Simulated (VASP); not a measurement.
# YN (Fm-3m) in VASP: further runs

The runs below take YN through single point, relaxation of cell and atoms, with r2SCAN.

Everything below comes from runs of VASP 6.6.1. Logs are shortened: lines on timing, memory, paths and dates and some standing lists are left out, and cuts for length are marked.

## (1) The cell of the first run

Symmetry: Fm-3m, No. 225, cubic system. The conventional cell has a = 4.896 Å, b = 4.896 Å, c = 4.896 Å, α = 90.00°, β = 90.00°, γ = 90.00°. Y (site symmetry m-3m) has 6 N at 2.45 Å within 3.2 Å. N (site symmetry m-3m) has 6 Y at 2.45 Å within 3.2 Å.

## (2) Single point, r2SCAN

POSCAR reads:

```
YN
1.0
    0.0000000000      2.4478391553      2.4478391553
    2.4478391553      0.0000000000      2.4478391553
    2.4478391553      2.4478391553      0.0000000000
Y N
1 1
Direct
    0.0000000000      0.0000000000      0.0000000000
    0.5000000000      0.5000000000      0.5000000000
```

INCAR.step1 reads:

```
SYSTEM = YN
PREC = Accurate
ENCUT = 520
ISMEAR = -1
SIGMA = 0.05
LREAL = .False.
LASPH = .True.
NELM = 100
NBANDS = 15
GGA = PE
ALGO = Normal
EDIFF = 1E-4
LWAVE = .True.
LCHARG = .False.
```

INCAR.step2 reads:

```
SYSTEM = YN
PREC = Accurate
ENCUT = 520
EDIFF = 1E-6
ISMEAR = -1
SIGMA = 0.05
LREAL = .False.
LASPH = .True.
NELM = 100
ALGO = Normal
ISIF = 2
LWAVE = .False.
LCHARG = .False.
METAGGA = R2SCAN
LMIXTAU = .True.
NBANDS = 15
ISTART = 1
```

KPOINTS reads:

```
Automatic mesh
0
Gamma
  14 14 14
  0 0 0
```

Potentials or basis: VASP PAW PBE potentials, release 64 (Y_sv, N).

Started as:

```bash
$ cat potpaw_PBE.64/Y_sv/POTCAR potpaw_PBE.64/N/POTCAR > POTCAR
$ cp INCAR.step1 INCAR
$ mpirun -np 1 vasp_std > vasp.out
$ cp INCAR.step2 INCAR
$ mpirun -np 1 vasp_std > vasp.out
```

OUTCAR:

```text
SYSTEM = YN
   PREC = Accurate
   ENCUT = 520
   EDIFF = 1E-6
   ISMEAR = -1
   LREAL = .False.
   LASPH = .True.
   NELM = 100
   ISIF = 2
   METAGGA = R2SCAN
   ISTART = 1

 ion  position               nearest neighbor table
   1  0.000  0.000  0.000-   2 2.45   2 2.45   2 2.45   2 2.45   2 2.45   2 2.45
   2  0.500  0.500  0.500-   1 2.45   1 2.45   1 2.45   1 2.45   1 2.45   1 2.45

  LATTYP: Found a face centered cubic cell.
 ALAT       =     4.8956783106

  Lattice vectors:

 A1 = (   0.0000000000,   2.4478391553,   2.4478391553)
 A2 = (   2.4478391553,   0.0000000000,   2.4478391553)
 A3 = (   2.4478391553,   2.4478391553,   0.0000000000)

Analysis of symmetry for initial positions (statically):
=====================================================================
 Subroutine PRICEL returns:
 Original cell was already a primitive cell.

 Routine SETGRP: Setting up the symmetry group for a
 face centered cubic supercell.

 Subroutine GETGRP returns: Found 48 space group operations
 (whereof 48 operations were pure point group operations)
 out of a pool of 48 trial point group operations.

The static configuration has the point symmetry O_h .

Analysis of symmetry for dynamics (positions and initial velocities):
=====================================================================
 Subroutine PRICEL returns:
 Original cell was already a primitive cell.

 Routine SETGRP: Setting up the symmetry group for a
 face centered cubic supercell.

 Subroutine GETGRP returns: Found 48 space group operations
 (whereof 48 operations were pure point group operations)
 out of a pool of 48 trial point group operations.

The dynamic configuration has the point symmetry O_h .

 Subroutine INISYM returns: Found 48 space group operations
 (whereof 48 operations are pure point group operations),
 and found     1 'primitive' translations

----------------------------------------------------------------------------------------

                                     Primitive cell

  volume of cell :      29.3345

  direct lattice vectors                    reciprocal lattice vectors
     0.000000000  2.447839155  2.447839155    -0.204261787  0.204261787  0.204261787
     2.447839155  0.000000000  2.447839155     0.204261787 -0.204261787  0.204261787
     2.447839155  2.447839155  0.000000000     0.204261787  0.204261787 -0.204261787

  length of vectors
     3.461767332  3.461767332  3.461767332     0.353791793  0.353791793  0.353791793

  position of ions in fractional coordinates (direct lattice)
     0.000000000  0.000000000  0.000000000
     0.500000000  0.500000000  0.500000000

  ion indices of the primitive-cell ions
   primitive index   ion index
                 1           1
                 2           2

----------------------------------------------------------------------------------------

 KPOINTS: Automatic mesh

Automatic generation of k-mesh.
 Grid dimensions read from file:
 generate k-points for:   14   14   14

 Generating k-lattice:

  Cartesian coordinates                     Fractional coordinates (reciprocal lattice)
    -0.014590128  0.014590128  0.014590128     0.071428571  0.000000000  0.000000000
     0.014590128 -0.014590128  0.014590128     0.000000000  0.071428571  0.000000000
     0.014590128  0.014590128 -0.014590128     0.000000000  0.000000000  0.071428571

  Length of vectors
     0.025270842  0.025270842  0.025270842

  Shift w.r.t. Gamma in fractional coordinates (k-lattice)
     0.000000000  0.000000000  0.000000000

 Subroutine IBZKPT returns following result:
 ===========================================

 Found    104 irreducible k-points:

 Following reciprocal coordinates:
            Coordinates               Weight
  0.000000  0.000000  0.000000      1.000000
  0.071429  0.000000  0.000000      8.000000
  0.142857  0.000000  0.000000      8.000000
  0.214286  0.000000  0.000000      8.000000
  0.285714  0.000000  0.000000      8.000000
  0.357143  0.000000  0.000000      8.000000
[... 16 lines left out ...]
  0.214286  0.142857  0.000000     24.000000
  0.285714  0.142857  0.000000     24.000000
 [... further k-points ...]
   k-points           NKPTS =    104   k-points in BZ     NKDIM =    104   number of bands    NBANDS=     15
   number of dos      NEDOS =    301   number of ions     NIONS =      2
   total plane-waves  NPLWV =  21952
   dimension x,y,z NGX =    28 NGY =   28 NGZ =   28
   dimension x,y,z NGXF=    56 NGYF=   56 NGZF=   56
   ions per type =               1   1
   NGX,Y,Z   is equivalent  to a cutoff of  13.45, 13.45, 13.45 a.u.
   NGXF,Y,Z  is equivalent  to a cutoff of  26.89, 26.89, 26.89 a.u.
 SYSTEM =  YN
   PREC   = accura    normal or accurate (medium, high low for compatibility)
   ISTART =      1    job   : 0-new  1-cont  2-samecut
   ICHARG =      0    charge: 1-file 2-atom 10-const
   ISPIN  =      1    spin polarized calculation?
   LNONCOLLINEAR =      F non collinear calculations
   LSORBIT =      F    spin-orbit coupling
   LASPH  =      T    aspherical Exc in radial PAW
   ENCUT  =  520.0 eV  38.22 Ry    6.18 a.u.   6.44  6.44  6.44*2*pi/ulx,y,z
   NELM   =    100;   NELMIN=  2; NELMDL=  0     # of ELM steps
   EDIFF  = 0.1E-05   stopping-criterion for ELM
   LREAL  =      F    real-space projection
   EDIFFG = 0.1E-04   stopping-criterion for IOM
   NSW    =      0    number of steps for IOM
   IBRION =     -1    ionic relax: 0-MD 1-quasi-New 2-CG
   NFREE  =      0    steps in history (QN), initial steepest desc. (CG)
   ISIF   =      2    stress and relaxation
   ISYM   =      2    0-nonsym 1-usesym 2-fastsym
   POTIM  = 0.5000    time-step for ionic-motion
   TEBEG  =    0.0;   TEEND  =   0.0 temperature during run
   PSTRESS=    0.0 pullay stress
   NELECT =      16.0000    total number of electrons
   NUPDOWN=      -1.0000    fix difference up-down
   EMIN   =  10.00;   EMAX   =-10.00  energy-range for DOS
   EFERMI =   0.00;   METHOD = LEGACY
   ISMEAR =    -1;   SIGMA  =   0.05  broadening in eV -4-tet -1-fermi 0-gaus
   EFERMI_NEDOS =   21; number of points for ismear=-14 and -15
   IALGO  =     38    algorithm
   IMIX   =      4    mixing-type and parameters
     AMIX     =   0.40;   BMIX     =  1.00
     AMIX_MAG =   1.60;   BMIX_MAG =  1.00
  volume/ion in A,a.u.               =      14.67        98.98
  Fermi-wavevector in a.u.,A,eV,Ry     =   1.337587  2.527672 24.342704  1.789138
  Thomas-Fermi vector in A             =   2.466124
   LORBIT       =      0    0 simple, 1 ext, 2 COOP (PROOUT), +10 PAW based schemes
   METAGGA = R2SCAN    functional components
   LHFCALC =     F    Hartree Fock is set to
   AEXX    =    0.0000 exact exchange contribution
   IVDW    =     0    specifies the selected vdW correction
   LEPSILON=     F    determine dielectric tensor
   LRPA    =     F    only Hartree local field effects (RPA)
 non-spin polarized calculation
  energy-cutoff  :      520.00
  volume of cell :       29.33
 maximum number of plane-waves:       808
 NGX is ok and might be reduce to    28
   NGX = 13   NGY = 13   NGZ = 13

 number of electron      16.0000002 magnetization

 Free energy of the ion-electron system (eV)
  ---------------------------------------------------
  ext. energy  EPLUGINS =         0.00000000
  ---------------------------------------------------
  free energy    TOTEN  =       -33.44227437 eV

  energy without entropy =      -33.44226802  energy(sigma->0) =      -33.44227120

 E-fermi :   4.3004     XC(G=0): -11.8581

 val. band max:        3.9951428500   @ k =   0.0000   0.0000   0.0000
 cond. band min:       4.5917483813   @ k =   0.5000   0.5000   0.0000
 fundamental gap:      0.5966055312
 Fermi energy:         4.3004452203

 k-point     1 :       0.0000    0.0000    0.0000
  band No.  band energies     occupation
      1     -38.1916      2.00000
      2     -17.1786      2.00000
      3     -17.1786      2.00000
      4     -17.1786      2.00000
      5      -9.6538      2.00000
      6       3.9951      1.99555
      7       3.9951      1.99555
      8       3.9951      1.99555
      9       7.5698      0.00000
     10       7.5698      0.00000
     11       7.5698      0.00000
     12       8.8336      0.00000
     13       9.5813      0.00000
     14       9.5814      0.00000
     15      15.6134      0.00000

 k-point     2 :       0.0714    0.0000    0.0000
  band No.  band energies     occupation
      1     -38.1857      2.00000
      2     -17.2447      2.00000
      3     -17.1826      2.00000
      4     -17.1826      2.00000
      5      -9.5637      2.00000
      6       3.6672      1.99999
      7       3.8129      1.99988
      8       3.8130      1.99988
      9       7.6173      0.00000
     10       7.6993      0.00000
     11       7.6994      0.00000
     12       9.1346      0.00000
     13       9.8517      0.00000
     14       9.8517      0.00000
     15      15.9522      0.00000

 k-point     3 :       0.1429    0.0000    0.0000
  band No.  band energies     occupation
      1     -38.1691      2.00000
      2     -17.4231      2.00000
      3     -17.1936      2.00000
      4     -17.1936      2.00000
      5      -9.3149      2.00000
      6       2.9078      2.00000
      7       3.3753      2.00000
      8       3.3753      2.00000
      9       7.7291      0.00000
     10       8.0590      0.00000
     11       8.0590      0.00000
     12       9.8906      0.00000
     13      10.5679      0.00000
     14      10.5679      0.00000
     15      16.8604      0.00000

 k-point     4 :       0.2143    0.0000    0.0000
  band No.  band energies     occupation
      1     -38.1449      2.00000
      2     -17.6659      2.00000
      3     -17.2093      2.00000
      4     -17.2093      2.00000
      5      -8.9642      2.00000
      6       2.0274      2.00000
      7       2.8617      2.00000
      8       2.8617      2.00000
      9       7.9555      0.00000
     10       8.6045      0.00000
     11       8.6045      0.00000
     12      10.8047      0.00000
     13      11.5429      0.00000
     14      11.5429      0.00000
     15      17.9978      0.00000
[... 307 lines left out ...]
 k-point    22 :       0.1429    0.1429    0.0000
  band No.  band energies     occupation
      1     -38.1617      2.00000
      2     -17.4097      2.00000
      3     -17.2398      2.00000
      4     -17.2398      2.00000
      5      -9.2615      2.00000
      6       2.2896      2.00000
      7       3.6836      1.99999
      8       3.6836      1.99999
      9       6.7562      0.00000
     10       8.7316      0.00000
     11       8.7316      0.00000
     12       9.4175      0.00000
     13       9.8536      0.00000
     14      12.0216      0.00000
     15      17.2528      0.00000

 k-point    23 :       0.2143    0.1429    0.0000
  band No.  band energies     occupation
      1     -38.1437      2.00000
      2     -17.5593      2.00000
      3     -17.2681      2.00000
      4     -17.2571      2.00000
      5      -9.0657      2.00000
      6       1.8011      2.00000
      7       3.3826      2.00000
      8       3.4666      2.00000
      9       6.6176      0.00000
     10       9.2150      0.00000
     11       9.2714      0.00000
     12       9.8733      0.00000
     13      10.2457      0.00000
     14      12.9515      0.00000
     15      18.1641      0.00000

 k-point    24 :       0.2857    0.1429    0.0000
  band No.  band energies     occupation
      1     -38.1203      2.00000
      2     -17.7622      2.00000
      3     -17.2924      2.00000
      4     -17.2747      2.00000
      5      -8.8113      2.00000
      6       1.3664      2.00000
      7       2.8452      2.00000
      8       3.0894      2.00000
      9       6.8118      0.00000
     10       9.7557      0.00000
     11       9.8843      0.00000
     12      10.6279      0.00000
     13      11.0302      0.00000
     14      13.7798      0.00000
     15      19.0373      0.00000

 [... further k-points ...]

------------------------ aborting loop because EDIFF is reached ----------------------------------------

  FORCE on cell =-STRESS in cart. coord.  units (eV):
  Direction    XX          YY          ZZ          XY          YZ          ZX
  --------------------------------------------------------------------------------------
  -------------------------------------------------------------------------------------
  Total        0.0095391      0.0095391      0.0095391     -0.0000000      0.0000000      0.0000000
  in kB        0.5210039      0.5210039      0.5210039     -0.0000000      0.0000000      0.0000000
  external PRESSURE =       0.5210039 kB  Pullay stress =       0.0000000 kB

 VOLUME and BASIS-vectors are now :
 -----------------------------------------------------------------------------
  energy-cutoff  :      520.00
  volume of cell :       29.33
      direct lattice vectors                 reciprocal lattice vectors
     0.000000000  2.447839155  2.447839155    -0.204261787  0.204261787  0.204261787
     2.447839155  0.000000000  2.447839155     0.204261787 -0.204261787  0.204261787
     2.447839155  2.447839155  0.000000000     0.204261787  0.204261787 -0.204261787

 POSITION                                       TOTAL-FORCE (eV/Angst)
 -----------------------------------------------------------------------------------
      0.00000      0.00000      0.00000         0.000000      0.000000      0.000000
      2.44784      2.44784      2.44784        -0.000000     -0.000000     -0.000000
 -----------------------------------------------------------------------------------
    total drift:                                0.000000      0.000000      0.000000

  FREE ENERGIE OF THE ION-ELECTRON SYSTEM (eV)
  ---------------------------------------------------
  free  energy   TOTEN  =       -33.4422743739 eV

  energy  without entropy=      -33.4422680167  energy(sigma->0) =      -33.44227120
```

Wall time 2.1 min (1 thread of Intel Xeon 6975P-C (Granite Rapids), shared host); peak memory 0.21 GiB.

Results:

- Free energy: -33.4423 eV
- Pressure: 0.1 GPa
- Band gap on the k mesh: 0.60 eV (least direct gap 1.00 eV)

Caveat: the PAW data sets were made with another functional, which shifts forces and pressure a little. A k mesh can miss the band edges.

## (3) Relaxation of cell and atoms, r2SCAN

POSCAR reads:

```
YN
1.0
    0.0000000000      2.4483615000      2.4483615000
    2.4483615000      0.0000000000      2.4483615000
    2.4483615000      2.4483615000      0.0000000000
Y N
1 1
Direct
    0.0000000000      0.0000000000      0.0000000000
    0.5000000000      0.5000000000      0.5000000000
```

INCAR.step1 reads:

```
SYSTEM = YN
PREC = Accurate
ENCUT = 660
ISMEAR = -1
SIGMA = 0.05
LREAL = .False.
LASPH = .True.
NELM = 120
GGA = PE
ALGO = Normal
EDIFF = 1E-5
LWAVE = .True.
LCHARG = .False.
GGA_COMPAT = .False.
IBRION = 2
ISIF = 3
EDIFFG = -0.005
NELMIN = 4
NSW = 100
```

INCAR.step2 reads:

```
SYSTEM = YN
PREC = Accurate
ENCUT = 660
EDIFF = 1E-7
ISMEAR = -1
SIGMA = 0.05
LREAL = .False.
LASPH = .True.
NELM = 120
ALGO = Normal
ISIF = 3
LWAVE = .False.
LCHARG = .False.
METAGGA = R2SCAN
LMIXTAU = .True.
IBRION = 2
NSW = 80
EDIFFG = -0.01
ISTART = 1
GGA_COMPAT = .False.
NELMIN = 4
```

KPOINTS is that of step 2.

Potentials or basis: VASP PAW PBE potentials, release 64 (Y_sv, N).

Started as:

```bash
$ cat potpaw_PBE.64/Y_sv/POTCAR potpaw_PBE.64/N/POTCAR > POTCAR
$ cp INCAR.step1 INCAR
$ mpirun -np 1 vasp_std > vasp.out
$ cp INCAR.step2 INCAR
$ mpirun -np 1 vasp_std > vasp.out
```

Run time: 5.4 min. Hardware: 1 thread of AMD EPYC 9R45 (Zen 5), shared host; peak memory 0.21 GiB.

It converged, with:

```yaml
Free_energy: -33.4426 eV
Pressure_after_relaxing: 0.0 GPa
Band_gap_on_the_k_mesh: 0.60 eV (least direct gap 1.01 eV)
```

Final structure:
```
CELL_PARAMETERS angstrom
0.00000 2.44836 2.44836
2.44836 0.00000 2.44836
2.44836 2.44836 0.00000
ATOMIC_POSITIONS crystal
Y 0.00000 0.00000 0.00000
N 0.50000 0.50000 0.50000
```

Levels at points of the mesh, in eV from the valence-band top:
```
           k point  band 6  band 7  band 8  band 9  band 10  band 11
(0.00, 0.00, 0.00)    0.00    0.00    0.00    3.57     3.57     3.57
(0.50, 0.00, 0.00)   -4.04   -2.28   -2.28    6.23     6.87     6.87
(0.50, 0.50, 0.00)   -1.54   -0.41   -0.41    0.60     7.31     7.75
```

Caveat: the relaxation stopped at its first step, so nothing moved; the PAW data sets were made with another functional, which shifts forces and pressure a little.
